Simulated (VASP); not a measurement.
# ZnCo (P-6m2) in VASP: a series of runs

ZnCo is run at these levels: PBEsol; tasks: single point.

Everything below comes from runs of VASP 6.6.1. Logs are shortened: lines on timing, memory, paths and dates and some standing lists are left out, and cuts for length are marked.

### 1 The cell of the first run

It takes space group P-6m2 (No. 187, hexagonal). Conventional cell: a = 2.642 Å, b = 2.642 Å, c = 4.227 Å, α = 90.00°, β = 90.00°, γ = 120.00°. Zn (site symmetry -6m2) has 6 Co at 2.61 Å and 6 Zn at 2.64 Å within 3.4 Å. Within 3.4 Å of Co (site symmetry -6m2) lie 6 Zn at 2.61 Å and 6 Co at 2.64 Å.

### 2 Single point, PBEsol, collinear spin, ferromagnetic start

Contents of INCAR:

```
SYSTEM = ZnCo
PREC = Accurate
ENCUT = 520
EDIFF = 1E-7
ISMEAR = -1
SIGMA = 0.1
LREAL = .FALSE.
LASPH = .TRUE.
NELM = 150
ALGO = Normal
ISIF = 2
LWAVE = .FALSE.
LCHARG = .TRUE.
ISPIN = 2
MAGMOM = 0 3.2
LORBIT = 11
LMAXMIX = 4
GGA = PS
LELF = .TRUE.
LVHAR = .TRUE.
NBANDS = 22
```

Contents of KPOINTS:

```
Automatic mesh
0
G
  13 13 7
  0 0 0
```

Contents of POSCAR:

```
ZnCo
1.0
    2.6415335135      0.0000000000      0.0000000000
   -1.3207667567      2.2876349074      0.0000000000
    0.0000000000      0.0000000000      4.2265798612
Zn Co
1 1
Direct
    0.6666666667      0.3333333333      0.0000000000
    0.0000000000      0.0000000000      0.5000000000
```

Potentials or basis: VASP PAW PBE potentials, release 64 (Zn, Co).

Started as:

```
> cat potpaw_PBE.64/Zn/POTCAR potpaw_PBE.64/Co/POTCAR > POTCAR
> mpirun -np 1 vasp_std > vasp.out
```

OUTCAR:

```text
SYSTEM = ZnCo
   PREC = Accurate
   ENCUT = 520
   EDIFF = 1E-7
   ISMEAR = -1
   LREAL = .FALSE.
   LASPH = .TRUE.
   NELM = 150
   ISIF = 2
   ISPIN = 2
   LORBIT = 11
   GGA = PS

 ion  position               nearest neighbor table
   1  0.667  0.333  0.000-   2 2.61   2 2.61   2 2.61   2 2.61   2 2.61   2 2.61
   2  0.000  0.000  0.500-   1 2.61   1 2.61   1 2.61   1 2.61   1 2.61   1 2.61

  LATTYP: Found a hexagonal cell.
 ALAT       =     2.6415335135
 C/A-ratio  =     1.6000477903

  Lattice vectors:

 A1 = (   2.6415335135,   0.0000000000,   0.0000000000)
 A2 = (  -1.3207667567,   2.2876349074,   0.0000000000)
 A3 = (   0.0000000000,   0.0000000000,   4.2265798612)

Analysis of symmetry for initial positions (statically):
=====================================================================
 Subroutine PRICEL returns:
 Original cell was already a primitive cell.

 Routine SETGRP: Setting up the symmetry group for a
 hexagonal supercell.

 Subroutine GETGRP returns: Found 12 space group operations
 (whereof 12 operations were pure point group operations)
 out of a pool of 24 trial point group operations.

The static configuration has the point symmetry D_3h.

Analysis of symmetry for dynamics (positions and initial velocities):
=====================================================================
 Subroutine PRICEL returns:
 Original cell was already a primitive cell.

 Routine SETGRP: Setting up the symmetry group for a
 hexagonal supercell.

 Subroutine GETGRP returns: Found 12 space group operations
 (whereof 12 operations were pure point group operations)
 out of a pool of 24 trial point group operations.

The dynamic configuration has the point symmetry D_3h.

Analysis of structural, dynamic, and magnetic symmetry:
=====================================================================
 Subroutine PRICEL returns:
 Original cell was already a primitive cell.

 Routine SETGRP: Setting up the symmetry group for a
 hexagonal supercell.

 Subroutine GETGRP returns: Found 12 space group operations
 (whereof 12 operations were pure point group operations)
 out of a pool of 24 trial point group operations.

The overall configuration has the point symmetry D_3h.

 Subroutine INISYM returns: Found 12 space group operations
 (whereof 12 operations are pure point group operations),
 and found     1 'primitive' translations

----------------------------------------------------------------------------------------

                                     Primitive cell

  volume of cell :      25.5406

  direct lattice vectors                    reciprocal lattice vectors
     2.641533514  0.000000000  0.000000000     0.378567978  0.218566345  0.000000000
    -1.320766757  2.287634907  0.000000000     0.000000000  0.437132690  0.000000000
     0.000000000  0.000000000  4.226579861     0.000000000  0.000000000  0.236597919

  length of vectors
     2.641533514  2.641533323  4.226579861     0.437132658  0.437132690  0.236597919

  position of ions in fractional coordinates (direct lattice)
     0.666666667  0.333333333  0.000000000
     0.000000000  0.000000000  0.500000000

  ion indices of the primitive-cell ions
   primitive index   ion index
                 1           1
                 2           2

----------------------------------------------------------------------------------------

 KPOINTS: Automatic mesh

Automatic generation of k-mesh.
 Grid dimensions read from file:
 generate k-points for:   13   13    7

 Generating k-lattice:

  Cartesian coordinates                     Fractional coordinates (reciprocal lattice)
     0.029120614  0.016812796  0.000000000     0.076923077  0.000000000  0.000000000
     0.000000000  0.033625592  0.000000000     0.000000000  0.076923077  0.000000000
     0.000000000  0.000000000  0.033799703     0.000000000  0.000000000  0.142857143

  Length of vectors
     0.033625589  0.033625592  0.033799703

  Shift w.r.t. Gamma in fractional coordinates (k-lattice)
     0.000000000  0.000000000  0.000000000

 Subroutine IBZKPT returns following result:
 ===========================================

 Found     84 irreducible k-points:

 Following reciprocal coordinates:
            Coordinates               Weight
  0.000000  0.000000  0.000000      1.000000
  0.076923  0.000000  0.000000      6.000000
  0.153846  0.000000  0.000000      6.000000
  0.230769  0.000000  0.000000      6.000000
  0.307692  0.000000  0.000000      6.000000
  0.384615  0.000000  0.000000      6.000000
[... 16 lines left out ...]
  0.076923  0.000000  0.142857     12.000000
  0.153846  0.000000  0.142857     12.000000
 [... further k-points ...]
   k-points           NKPTS =     84   k-points in BZ     NKDIM =     84   number of bands    NBANDS=     22
   number of dos      NEDOS =    301   number of ions     NIONS =      2
   total plane-waves  NPLWV =  12800
   dimension x,y,z NGX =    20 NGY =   20 NGZ =   32
   dimension x,y,z NGXF=    40 NGYF=   40 NGZF=   64
   ions per type =               1   1
   NGX,Y,Z   is equivalent  to a cutoff of  12.59, 12.59, 12.59 a.u.
   NGXF,Y,Z  is equivalent  to a cutoff of  25.17, 25.17, 25.17 a.u.
 SYSTEM =  ZnCo
   PREC   = accura    normal or accurate (medium, high low for compatibility)
   ISTART =      0    job   : 0-new  1-cont  2-samecut
   ICHARG =      2    charge: 1-file 2-atom 10-const
   ISPIN  =      2    spin polarized calculation?
   LNONCOLLINEAR =      F non collinear calculations
   LSORBIT =      F    spin-orbit coupling
   LASPH  =      T    aspherical Exc in radial PAW
   ENCUT  =  520.0 eV  38.22 Ry    6.18 a.u.   4.91  4.91  7.86*2*pi/ulx,y,z
   NELM   =    150;   NELMIN=  2; NELMDL= -5     # of ELM steps
   EDIFF  = 0.1E-06   stopping-criterion for ELM
   LREAL  =      F    real-space projection
   EDIFFG = 0.1E-05   stopping-criterion for IOM
   NSW    =      0    number of steps for IOM
   IBRION =     -1    ionic relax: 0-MD 1-quasi-New 2-CG
   NFREE  =      0    steps in history (QN), initial steepest desc. (CG)
   ISIF   =      2    stress and relaxation
   ISYM   =      2    0-nonsym 1-usesym 2-fastsym
   POTIM  = 0.5000    time-step for ionic-motion
   TEBEG  =    0.0;   TEEND  =   0.0 temperature during run
   PSTRESS=    0.0 pullay stress
   NELECT =      21.0000    total number of electrons
   NUPDOWN=      -1.0000    fix difference up-down
   EMIN   =  10.00;   EMAX   =-10.00  energy-range for DOS
   EFERMI =   0.00;   METHOD = LEGACY
   ISMEAR =    -1;   SIGMA  =   0.10  broadening in eV -4-tet -1-fermi 0-gaus
   EFERMI_NEDOS =   21; number of points for ismear=-14 and -15
   IALGO  =     38    algorithm
   IMIX   =      4    mixing-type and parameters
     AMIX     =   0.40;   BMIX     =  1.00
     AMIX_MAG =   1.60;   BMIX_MAG =  1.00
  volume/ion in A,a.u.               =      12.77        86.18
  Fermi-wavevector in a.u.,A,eV,Ry     =   1.533689  2.898252 32.003648  2.352202
  Thomas-Fermi vector in A             =   2.640721
   LORBIT       =     11    0 simple, 1 ext, 2 COOP (PROOUT), +10 PAW based schemes
   GGA     = PS    functional components
   LHFCALC =     F    Hartree Fock is set to
   AEXX    =    0.0000 exact exchange contribution
   IVDW    =     0    specifies the selected vdW correction
   LEPSILON=     F    determine dielectric tensor
   LRPA    =     F    only Hartree local field effects (RPA)
 spin polarized calculation
  energy-cutoff  :      520.00
  volume of cell :       25.54
 maximum number of plane-waves:       704
 NGX is ok and might be reduce to    20
   NGX =  9   NGY =  9   NGZ = 15

 number of electron      21.0000014 magnetization       1.3605700

 Free energy of the ion-electron system (eV)
  ---------------------------------------------------
  ext. energy  EPLUGINS =         0.00000000
  ---------------------------------------------------
  free energy    TOTEN  =        -9.20040700 eV

  energy without entropy =       -9.12601009  energy(sigma->0) =       -9.16320854

 E-fermi :   5.7925     XC(G=0): -12.6424

 val. band max:        5.7915835589   @ k =   0.1538   0.1538   0.4286
 cond. band min:       5.7959753670   @ k =   0.3077   0.2308   0.1429
 fundamental gap:      0.0043918081
 Fermi energy:         5.7924838731

 spin component 1

 k-point     1 :       0.0000    0.0000    0.0000
  band No.  band energies     occupation
      1      -4.1165      1.00000
      2      -1.9507      1.00000
      3      -1.4895      1.00000
      4      -1.4895      1.00000
      5      -0.9670      1.00000
      6      -0.9670      1.00000
[... 14 lines left out ...]
     21      32.6759      0.00000
     22      32.9063      0.00000
[... 552 lines left out ...]
  band No.  band energies     occupation
      1      -3.2702      1.00000
      2      -1.7776      1.00000
      3      -1.5624      1.00000
      4      -1.3288      1.00000
      5      -1.1836      1.00000
      6      -1.0042      1.00000
[... 14 lines left out ...]
     21      29.8100      0.00000
     22      31.3993      0.00000

 [... further k-points ...]

 spin component 2

 k-point     1 :       0.0000    0.0000    0.0000
  band No.  band energies     occupation
      1      -4.1243      1.00000
      2      -1.9609      1.00000
      3      -1.4939      1.00000
      4      -1.4939      1.00000
      5      -0.9716      1.00000
      6      -0.9716      1.00000
[... 14 lines left out ...]
     21      32.7280      0.00000
     22      32.8319      0.00000
[... 552 lines left out ...]
  band No.  band energies     occupation
      1      -3.2757      1.00000
      2      -1.7903      1.00000
      3      -1.5659      1.00000
      4      -1.3325      1.00000
      5      -1.1913      1.00000
      6      -1.0076      1.00000
[... 14 lines left out ...]
     21      29.8631      0.00000
     22      31.4537      0.00000

 [... further k-points ...]

------------------------ aborting loop because EDIFF is reached ----------------------------------------

  FORCE on cell =-STRESS in cart. coord.  units (eV):
  Direction    XX          YY          ZZ          XY          YZ          ZX
  --------------------------------------------------------------------------------------
  -------------------------------------------------------------------------------------
  Total       -1.9419458     -1.9419454     -1.8895233     -0.0000000      0.0000000      0.0000000
  in kB     -121.8192054   -121.8191820   -118.5307187     -0.0000000      0.0000000      0.0000000
  external PRESSURE =    -120.7230354 kB  Pullay stress =       0.0000000 kB

 VOLUME and BASIS-vectors are now :
 -----------------------------------------------------------------------------
  energy-cutoff  :      520.00
  volume of cell :       25.54
      direct lattice vectors                 reciprocal lattice vectors
     2.641533514  0.000000000  0.000000000     0.378567978  0.218566345  0.000000000
    -1.320766757  2.287634907  0.000000000     0.000000000  0.437132690  0.000000000
     0.000000000  0.000000000  4.226579861     0.000000000  0.000000000  0.236597919

 POSITION                                       TOTAL-FORCE (eV/Angst)
 -----------------------------------------------------------------------------------
      1.32077      0.76254      0.00000        -0.000000      0.000000      0.000000
      0.00000      0.00000      2.11329         0.000000     -0.000000      0.000000
 -----------------------------------------------------------------------------------
    total drift:                                0.000002     -0.000002      0.000000

  FREE ENERGIE OF THE ION-ELECTRON SYSTEM (eV)
  ---------------------------------------------------
  free  energy   TOTEN  =        -9.2004069980 eV

  energy  without entropy=       -9.1260100874  energy(sigma->0) =       -9.16320854

 total charge

# of ion       s       p       d       tot
------------------------------------------
    1        0.611   0.535   9.736  10.881
    2        0.408   0.406   7.248   8.062
--------------------------------------------------
tot          1.019   0.940  16.984  18.943

 magnetization (x)

# of ion       s       p       d       tot
------------------------------------------
    1       -0.009  -0.022  -0.001  -0.032
    2       -0.005  -0.024   1.465   1.436
--------------------------------------------------
tot         -0.014  -0.046   1.463   1.404
```

Run time: 40 s. Hardware: 1 thread of Intel Xeon 6975P-C (Granite Rapids), shared host; peak memory 0.2 GiB.

What came out:

```yaml
Free_energy: -9.2004 eV
Pressure: -12.1 GPa
Net_moment: 1.36 μB per cell
Site_moments: Zn -0.03; Co +1.44 μB
Valence_electrons_inside_the_program's_atomic_spheres: Zn 10.88; Co 8.06
```

Levels at points of the mesh, in eV from the Fermi level:
Spin up:
```csv
k point,band 9,band 10,band 11,band 12,band 13,band 14
"(0.00, 0.00, 0.00)",-2.06,-1.48,-1.30,-1.30,2.99,18.77
```
Spin down:
| k point | band 7 | band 8 | band 9 | band 10 | band 11 | band 12 | band 13 | band 14 |
| --- | --- | --- | --- | --- | --- | --- | --- | --- |
| (0.00, 0.00, 0.00) | -2.70 | -1.51 | -0.66 | -0.66 | 0.35 | 0.35 | 3.52 | 18.82 |

Caveat: the PAW data sets were made with another functional, which shifts forces and pressure a little.

### 3 Single point, PBEsol, collinear spin, ferromagnetic start

This run uses another cell than the first one, of 13.02 Å³/atom, 1.019 times its volume.

Contents of INCAR:

```
ALGO     = Normal         # electronic algorithm
EDIFF    = 1E-6           # SCF threshold, eV
ENCUT    = 520            # plane-wave cutoff, eV
GGA      = PS             # functional
ISIF     = 2              # what is computed and relaxed
ISMEAR   = -1             # smearing method
ISPIN    = 2              # spin polarisation
LASPH    = T              # aspherical terms in the spheres
LCHARG   = F              # write CHGCAR
LMAXMIX  = 4              # l up to which the mixer works
LORBIT   = 11             # projections on sites
LREAL    = F              # projectors in reciprocal space
LWAVE    = F              # write WAVECAR
MAGMOM   = 0 3.2          # initial moments
NBANDS   = 22             # bands
NELM     = 150            # most SCF steps
PREC     = Accurate       # precision mode
SIGMA    = 0.1            # smearing width, eV
```

Contents of KPOINTS:

```
k-points
0
Gamma
  13 13 7
```

Contents of POSCAR:

```
ZnCo
1.0
    2.6583590213      0.0000000000      0.0000000000
   -1.3291795107      2.3022062232      0.0000000000
    0.0000000000      0.0000000000      4.2535014779
Zn Co
1 1
Direct
    0.6666666667      0.3333333333      0.0000000000
    0.0000000000      0.0000000000      0.5000000000
```

Potentials or basis: VASP PAW PBE potentials, release 64 (Zn, Co).

Started as:

```
> cat potpaw_PBE.64/Zn/POTCAR potpaw_PBE.64/Co/POTCAR > POTCAR
> mpirun -np 1 vasp_std > vasp.out
```

It took 48 s on 1 thread of Intel Xeon 6975P-C (Granite Rapids), shared host; peak memory 0.2 GiB.

Results (log left out):

| Item | Value |
| --- | --- |
| Free energy | -9.1606 eV |
| Pressure | -13.8 GPa |
| Net moment | 1.39 μB per cell |
| Site moments | Zn -0.03; Co +1.47 μB |
| Valence electrons inside the program's atomic spheres | Zn 10.86; Co 8.03 |

Stress tensor (GPa, compression positive):
```
-13.92   0.00   0.00
  0.00 -13.92   0.00
  0.00   0.00 -13.64
```

Levels at points of the mesh, in eV from the Fermi level:
Spin up:
```tsv
k point	band 9	band 10	band 11	band 12	band 13	band 14
(0.00, 0.00, 0.00)	-2.07	-1.44	-1.34	-1.34	2.87	18.49
```
Spin down:
```csv
k point,band 7,band 8,band 9,band 10,band 11,band 12,band 13,band 14
"(0.00, 0.00, 0.00)",-2.65,-1.47,-0.63,-0.63,0.35,0.35,3.42,18.54
```

Caveat: the PAW data sets were made with another functional, which shifts forces and pressure a little.
